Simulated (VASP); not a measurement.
# K2TiF6 (K2TiF6 (P-3m1)) (P-3m1) in VASP: relaxation of the atoms with r2SCAN

Aim: the relaxation of the atoms of K2TiF6 (K2TiF6 (P-3m1)) with r2SCAN.

Program: VASP 6.6.1. These are calculated values, not measurements. Logs are shortened: lines on timing, memory, paths and dates and some standing lists are left out, and cuts for length are marked.

## 1. The cell of the first run

The structure is trigonal, space group P-3m1 (No. 164). Conventional cell: a = 5.701 Å, b = 5.701 Å, c = 4.603 Å, α = 90.00°, β = 90.00°, γ = 120.00°. Within 3.7 Å of K (site symmetry 3m) lie 12 F at 2.79 to 2.98 Å and 3 Ti at 3.57 Å. Ti (site symmetry -3m) has 6 F at 1.87 Å within 2.5 Å. Within 2.5 Å of F (site symmetry m) lie 1 Ti at 1.87 Å.

## 2. Relaxation of the atoms, r2SCAN

POSCAR

```
K2TiF6
1.0
    8.5512866600      4.9370876600      0.0000000000
   -8.5512866600      4.9370876600      0.0000000000
    0.0000000000      0.0000000000      4.6033445900
K Ti F
6 3 18
Direct
    0.0000000000      0.6666666700      0.7002726500
    0.3333333300      0.3333333300      0.7002726500
    0.6666666700      0.0000000000      0.7002726500
    0.0000000000      0.3333333300      0.2997273500
    0.3333333300      0.0000000000      0.2997273500
    0.6666666700      0.6666666700      0.2997273500
    0.0000000000      0.0000000000      0.0000000000
    0.3333333300      0.6666666700      0.0000000000
    0.6666666700      0.3333333300      0.0000000000
    0.1575918500      0.0000000000      0.7734742800
    0.4909251800      0.6666666700      0.7734742800
    0.8242585200      0.3333333300      0.7734742800
    0.0000000000      0.1575918500      0.7734742800
    0.3333333300      0.8242585200      0.7734742800
    0.6666666700      0.4909251800      0.7734742800
    0.1757414800      0.5090748200      0.7734742800
    0.5090748200      0.1757414800      0.7734742800
    0.8424081500      0.8424081500      0.7734742800
    0.1575918500      0.1575918500      0.2265257200
    0.4909251800      0.8242585200      0.2265257200
    0.8242585200      0.4909251800      0.2265257200
    0.1757414800      0.6666666700      0.2265257200
    0.5090748200      0.3333333300      0.2265257200
    0.8424081500      0.0000000000      0.2265257200
    0.0000000000      0.8424081500      0.2265257200
    0.3333333300      0.5090748200      0.2265257200
    0.6666666700      0.1757414800      0.2265257200
```

INCAR.step1

```
SYSTEM = K2TiF6
  ALGO = Normal
  EDIFF = 1E-4
  ENCUT = 520
  GGA = PE
  ISMEAR = -1
  LASPH = .True.
  LCHARG = .False.
  LREAL = Auto
  LWAVE = .True.
  NCORE = 4
  NELM = 80
  PREC = Accurate
  SIGMA = 0.01
```

INCAR.step2

```
SYSTEM = K2TiF6
  ALGO = Normal
  EDIFF = 1E-6
  EDIFFG = -0.01
  ENCUT = 520
  IBRION = 2
  ISIF = 2
  ISMEAR = -1
  ISTART = 1
  LASPH = .True.
  LCHARG = .False.
  LMIXTAU = .True.
  LREAL = Auto
  LWAVE = .False.
  METAGGA = R2SCAN
  NCORE = 4
  NELM = 80
  NSW = 100
  PREC = Accurate
  SIGMA = 0.01
```

KPOINTS

```
k-points
0
Gamma
  1 1 2
  0 0 0
```

Potentials or basis: VASP PAW PBE potentials, release 64 (K_sv, Ti_sv, F).

Command:

```
> cat potpaw_PBE.64/K_sv/POTCAR potpaw_PBE.64/Ti_sv/POTCAR potpaw_PBE.64/F/POTCAR > POTCAR
> cp INCAR.step1 INCAR
> mpirun -np 4 vasp_std > vasp.out
> cp INCAR.step2 INCAR
> mpirun -np 4 vasp_std > vasp.out
```

OUTCAR:

```text
SYSTEM = K2TiF6
   EDIFF = 1E-6
   EDIFFG = -0.01
   ENCUT = 520
   IBRION = 2
   ISIF = 2
   ISMEAR = -1
   ISTART = 1
   LASPH = .True.
   LREAL = Auto
   METAGGA = R2SCAN
   NELM = 80
   NSW = 100
   PREC = Accurate

 ion  position               nearest neighbor table
   1  0.000  0.667  0.700-  22 2.79  25 2.79  21 2.79   6 3.77   5 3.77   4 3.77
   2  0.333  0.333  0.700-  19 2.79  23 2.79  26 2.79   5 3.77   4 3.77   6 3.77
   3  0.667  0.000  0.700-  24 2.79  27 2.79  20 2.79   6 3.77   4 3.77   5 3.77
   4  0.000  0.333  0.300-  12 2.79  13 2.79  16 2.79   2 3.77   3 3.77   1 3.77
   5  0.333  0.000  0.300-  10 2.79  14 2.79  17 2.79   2 3.77   1 3.77   3 3.77
   6  0.667  0.667  0.300-  18 2.79  15 2.79  11 2.79   3 3.77   1 3.77   2 3.77
   7  0.000  0.000  0.000-  10 1.87  13 1.87  24 1.87  25 1.87  18 1.87  19 1.87
   8  0.333  0.667  0.000-  11 1.87  26 1.87  22 1.87  14 1.87  16 1.87  20 1.87
   9  0.667  0.333  0.000-  15 1.87  23 1.87  12 1.87  27 1.87  17 1.87  21 1.87
  10  0.158  0.000  0.773-   7 1.87   5 2.79
  11  0.491  0.667  0.773-   8 1.87   6 2.79
  12  0.824  0.333  0.773-   9 1.87   4 2.79
  13  0.000  0.158  0.773-   7 1.87   4 2.79
  14  0.333  0.824  0.773-   8 1.87   5 2.79
  15  0.667  0.491  0.773-   9 1.87   6 2.79
[... 17 lines left out ...]
  Lattice vectors:

 A1 = (   8.5512866600,   4.9370876600,   0.0000000000)
 A2 = (  -8.5512866600,   4.9370876600,   0.0000000000)
 A3 = (   0.0000000000,   0.0000000000,   4.6033445900)

Analysis of symmetry for initial positions (statically):
=====================================================================
 Subroutine PRICEL returns following result:

  LATTYP: Found a hexagonal cell.
 ALAT       =     5.7008577206
 C/A-ratio  =     0.8074828062

  Lattice vectors:

 A1 = (  -2.8504287726,  -4.9370876600,   0.0000000000)
 A2 = (   5.7008577163,   0.0000000000,   0.0000000000)
 A3 = (   0.0000000000,   0.0000000000,   4.6033445900)

   3 primitive cells build up your supercell.

 Routine SETGRP: Setting up the symmetry group for a
 hexagonal supercell.

 Subroutine GETGRP returns: Found 12 space group operations
 (whereof 12 operations were pure point group operations)
 out of a pool of 24 trial point group operations.

The static configuration has the point symmetry D_3d.

Analysis of symmetry for dynamics (positions and initial velocities):
=====================================================================
 Subroutine PRICEL returns following result:

  LATTYP: Found a hexagonal cell.
 ALAT       =     5.7008577206
 C/A-ratio  =     0.8074828062

  Lattice vectors:

 A1 = (  -2.8504287726,  -4.9370876600,   0.0000000000)
 A2 = (   5.7008577163,   0.0000000000,   0.0000000000)
 A3 = (   0.0000000000,   0.0000000000,   4.6033445900)

   3 primitive cells build up your supercell.

 Routine SETGRP: Setting up the symmetry group for a
 hexagonal supercell.

 Subroutine GETGRP returns: Found 12 space group operations
 (whereof 12 operations were pure point group operations)
 out of a pool of 24 trial point group operations.

The dynamic configuration has the point symmetry D_3d.

 Subroutine INISYM returns: Found 12 space group operations
 (whereof 12 operations are pure point group operations),
 and found     3 'primitive' translations

----------------------------------------------------------------------------------------

                                     Primitive cell

  volume of cell :     129.5641

  direct lattice vectors                    reciprocal lattice vectors
    -2.850428773 -4.937087660  0.000000000     0.000000000 -0.202548561  0.000000000
     5.700857716  0.000000000  0.000000000     0.175412201 -0.101274277  0.000000000
     0.000000000  0.000000000  4.603344590     0.000000000  0.000000000  0.217233357

  length of vectors
     5.700857721  5.700857716  4.603344590     0.202548561  0.202548561  0.217233357

  position of ions in fractional coordinates (direct lattice)
     0.333333330  0.666666660  0.700272650
     0.666666660  0.333333350  0.299727350
     0.000000000  0.000000000  0.000000000
     0.842408150  0.157591855  0.773474280
     0.842408150  0.684816300  0.773474280
     0.315183700  0.157591845  0.773474280
     0.684816300  0.842408185  0.226525720
     0.157591850  0.842408145  0.226525720
     0.157591850  0.315183700  0.226525720

  ion indices of the primitive-cell ions
   primitive index   ion index
                 1           1
                 2           6
                 3           7
                 4          10
                 5          14
                 6          16
                 7          21
                 8          22
                 9          25

----------------------------------------------------------------------------------------

 KPOINTS: k-points

Automatic generation of k-mesh.
 Grid dimensions read from file:
 generate k-points for:    1    1    2

 Generating k-lattice:

  Cartesian coordinates                     Fractional coordinates (reciprocal lattice)
     0.058470733  0.101274280  0.000000000     1.000000000  0.000000000  0.000000000
    -0.058470733  0.101274280  0.000000000     0.000000000  1.000000000  0.000000000
     0.000000000  0.000000000  0.108616679     0.000000000  0.000000000  0.500000000

  Length of vectors
     0.116941466  0.116941466  0.108616679

  Shift w.r.t. Gamma in fractional coordinates (k-lattice)
     0.000000000  0.000000000  0.000000000

 Subroutine IBZKPT returns following result:
 ===========================================

 Found      2 irreducible k-points:

 Following reciprocal coordinates:
            Coordinates               Weight
  0.000000  0.000000  0.000000      1.000000
  0.000000  0.000000  0.500000      1.000000
   k-points           NKPTS =      2   k-points in BZ     NKDIM =      2   number of bands    NBANDS=    129
   number of dos      NEDOS =    301   number of ions     NIONS =     27
   total plane-waves  NPLWV = 230400
   dimension x,y,z NGX =    80 NGY =   80 NGZ =   36
   dimension x,y,z NGXF=   160 NGYF=  160 NGZF=   72
   ions per type =               6   3  18
   NGX,Y,Z   is equivalent  to a cutoff of  13.47, 13.47, 13.00 a.u.
   NGXF,Y,Z  is equivalent  to a cutoff of  26.94, 26.94, 26.00 a.u.
 SYSTEM =  K2TiF6
   PREC   = accura    normal or accurate (medium, high low for compatibility)
   ISTART =      1    job   : 0-new  1-cont  2-samecut
   ICHARG =      0    charge: 1-file 2-atom 10-const
   ISPIN  =      1    spin polarized calculation?
   LNONCOLLINEAR =      F non collinear calculations
   LSORBIT =      F    spin-orbit coupling
   LASPH  =      T    aspherical Exc in radial PAW
   ENCUT  =  520.0 eV  38.22 Ry    6.18 a.u.  18.36 18.36  8.56*2*pi/ulx,y,z
   NELM   =     80;   NELMIN=  2; NELMDL=  0     # of ELM steps
   EDIFF  = 0.1E-05   stopping-criterion for ELM
   LREAL  =      T    real-space projection
   EDIFFG = -.1E-01   stopping-criterion for IOM
   NSW    =    100    number of steps for IOM
   IBRION =      2    ionic relax: 0-MD 1-quasi-New 2-CG
   NFREE  =      1    steps in history (QN), initial steepest desc. (CG)
   ISIF   =      2    stress and relaxation
   ISYM   =      2    0-nonsym 1-usesym 2-fastsym
   POTIM  = 0.5000    time-step for ionic-motion
   TEBEG  =    0.0;   TEEND  =   0.0 temperature during run
   PSTRESS=    0.0 pullay stress
   NELECT =     216.0000    total number of electrons
   NUPDOWN=      -1.0000    fix difference up-down
   EMIN   =  10.00;   EMAX   =-10.00  energy-range for DOS
   EFERMI =   0.00;   METHOD = LEGACY
   ISMEAR =    -1;   SIGMA  =   0.01  broadening in eV -4-tet -1-fermi 0-gaus
   EFERMI_NEDOS =   21; number of points for ismear=-14 and -15
   IALGO  =     38    algorithm
   IMIX   =      4    mixing-type and parameters
     AMIX     =   0.40;   BMIX     =  1.00
     AMIX_MAG =   1.60;   BMIX_MAG =  1.00
  volume/ion in A,a.u.               =      14.40        97.15
  Fermi-wavevector in a.u.,A,eV,Ry     =   1.345935  2.543449 24.647519  1.811542
  Thomas-Fermi vector in A             =   2.473808
   LORBIT       =      0    0 simple, 1 ext, 2 COOP (PROOUT), +10 PAW based schemes
   METAGGA = R2SCAN    functional components
   LHFCALC =     F    Hartree Fock is set to
   AEXX    =    0.0000 exact exchange contribution
   IVDW    =     0    specifies the selected vdW correction
   LEPSILON=     F    determine dielectric tensor
   LRPA    =     F    only Hartree local field effects (RPA)
 conjugate gradient relaxation of ions
 non-spin polarized calculation
  energy-cutoff  :      520.00
  volume of cell :      388.69
 maximum number of plane-waves:     10481
 NGX is ok and might be reduce to    80
   NGX = 37   NGY = 37   NGZ = 17

--------------------------------------- Ionic step        1  -------------------------------------------

 number of electron     215.9999964 magnetization

 Free energy of the ion-electron system (eV)
  ---------------------------------------------------
  ext. energy  EPLUGINS =         0.00000000
  ---------------------------------------------------
  free energy    TOTEN  =      -225.81724242 eV

  energy without entropy =     -225.81724242  energy(sigma->0) =     -225.81724242

------------------------ aborting loop because EDIFF is reached ----------------------------------------

  FORCE on cell =-STRESS in cart. coord.  units (eV):
  Direction    XX          YY          ZZ          XY          YZ          ZX
  --------------------------------------------------------------------------------------
  -------------------------------------------------------------------------------------
  Total        1.2202621      1.2202621      0.7937820      0.0000000      0.0000000      0.0000000
  in kB        5.0298835      5.0298835      3.2719454      0.0000000      0.0000000      0.0000000
  external PRESSURE =       4.4439041 kB  Pullay stress =       0.0000000 kB
[... 229 lines left out ...]
  energy  without entropy=     -225.8247864154  energy(sigma->0) =     -225.82478642

--------------------------------------- Ionic step        5  -------------------------------------------

 number of electron     215.9999936 magnetization

 Free energy of the ion-electron system (eV)
  ---------------------------------------------------
  ext. energy  EPLUGINS =         0.00000000
  ---------------------------------------------------
  free energy    TOTEN  =      -225.82485263 eV

  energy without entropy =     -225.82485263  energy(sigma->0) =     -225.82485263

 E-fermi :  -2.4170     XC(G=0):  -9.8352

 val. band max:       -2.7834517554   @ k =   0.0000   0.0000   0.0000
 cond. band min:       2.6503911645   @ k =   0.0000   0.0000   0.0000
 fundamental gap:      5.4338429199
 Fermi energy:        -2.4169937082

 k-point     1 :       0.0000    0.0000    0.0000
  band No.  band energies     occupation
      1     -60.1371      2.00000
      2     -60.1371      2.00000
      3     -60.1371      2.00000
      4     -35.4381      2.00000
      5     -35.4381      2.00000
      6     -35.4381      2.00000
[... 112 lines left out ...]
    119       5.2820      0.00000
    120       5.2820      0.00000

 k-point     2 :       0.0000    0.0000    0.5000
  band No.  band energies     occupation
      1     -60.1370      2.00000
      2     -60.1370      2.00000
      3     -60.1370      2.00000
      4     -35.4375      2.00000
      5     -35.4374      2.00000
      6     -35.4374      2.00000
[... 112 lines left out ...]
    119       5.2434      0.00000
    120       5.2434      0.00000
 [bands above 120 left out]

------------------------ aborting loop because EDIFF is reached ----------------------------------------

  FORCE on cell =-STRESS in cart. coord.  units (eV):
  Direction    XX          YY          ZZ          XY          YZ          ZX
  --------------------------------------------------------------------------------------
  -------------------------------------------------------------------------------------
  Total       -0.2479364     -0.2479364     -0.5581369      0.0000000      0.0000000      0.0000000
  in kB       -1.0219863     -1.0219863     -2.3006233      0.0000000      0.0000000      0.0000000
  external PRESSURE =      -1.4481986 kB  Pullay stress =       0.0000000 kB
[... 42 lines left out ...]
  FREE ENERGIE OF THE ION-ELECTRON SYSTEM (eV)
  ---------------------------------------------------
  free  energy   TOTEN  =      -225.8248526334 eV

  energy  without entropy=     -225.8248526334  energy(sigma->0) =     -225.82485263

 reached required accuracy - stopping structural energy minimisation
```

Wall time 17 min (4 MPI ranks of AMD EPYC 7R43 (Zen 3), shared host); peak memory 0.26 GiB.

Results:

- Free energy: -225.8249 eV
- Energy gained by relaxing: 0.3 meV/atom
- Ionic steps: 5
- Pressure after relaxing: -0.1 GPa
- Largest force after relaxing: 0.009 eV/Å
- Band gap on the k mesh: 5.43 eV

Forces in eV/Å, atoms in the order of the input:
```
K    0.000  0.000 -0.009
K    0.000  0.000 -0.009
K    0.000  0.000 -0.009
K    0.000  0.000  0.009
K    0.000  0.000  0.009
K    0.000  0.000  0.009
Ti   0.000  0.000  0.000
Ti   0.000  0.000  0.000
Ti   0.000  0.000  0.000
F    0.000  0.000  0.005
F    0.000  0.000  0.005
F    0.000  0.000  0.005
F    0.000  0.000  0.005
F    0.000  0.000  0.005
F    0.000  0.000  0.005
F    0.000  0.000  0.005
F    0.000  0.000  0.005
F    0.000  0.000  0.005
F    0.000  0.000 -0.005
F    0.000  0.000 -0.005
F    0.000  0.000 -0.005
F    0.000  0.000 -0.005
F    0.000  0.000 -0.005
F    0.000  0.000 -0.005
F    0.000  0.000 -0.005
F    0.000  0.000 -0.005
F    0.000  0.000 -0.005
```

Stress tensor (GPa, compression positive):
```
-0.10  0.00  0.00
 0.00 -0.10  0.00
 0.00  0.00 -0.23
```

Step by step:
```tsv
step	energy change (eV)	largest force (eV/Å)	pressure (GPa)
1	0.0000	0.1481	0.44
2	-0.0071	0.0365	-0.28
3	-0.0075	0.0121	-0.14
4	-0.0075	0.0123	-0.15
5	-0.0076	0.0086	-0.14
```

Final structure:
```xyz
27
Lattice="8.5513 4.9371 0.0000 -8.5513 4.9371 0.0000 0.0000 0.0000 4.6033" Properties=species:S:1:pos:R:3 pbc="T T T"
K    -5.7009    3.2914    3.2223
K     0.0000    3.2914    3.2223
K     5.7009    3.2914    3.2223
K    -2.8504    1.6457    1.3810
K     2.8504    1.6457    1.3810
K     0.0000    6.5828    1.3810
Ti    0.0000    0.0000    0.0000
Ti   -2.8504    4.9371    0.0000
Ti    2.8504    4.9371    0.0000
F     1.3520    0.7806    3.5577
F    -1.4984    5.7177    3.5577
F     4.2024    5.7177    3.5577
F    -1.3520    0.7806    3.5577
F    -4.2024    5.7177    3.5577
F     1.4984    5.7177    3.5577
F    -2.8504    3.3759    3.5577
F     2.8504    3.3759    3.5577
F     0.0000    8.3130    3.5577
F     0.0000    1.5611    1.0457
F    -2.8504    6.4982    1.0457
F     2.8504    6.4982    1.0457
F    -4.2024    4.1565    1.0457
F     1.4984    4.1565    1.0457
F     7.1993    4.1565    1.0457
F    -7.1993    4.1565    1.0457
F    -1.4984    4.1565    1.0457
F     4.2024    4.1565    1.0457
```

Caveat: the k points lie up to 0.73 Å⁻¹ apart; the PAW data sets were made with another functional, which shifts forces and pressure a little.
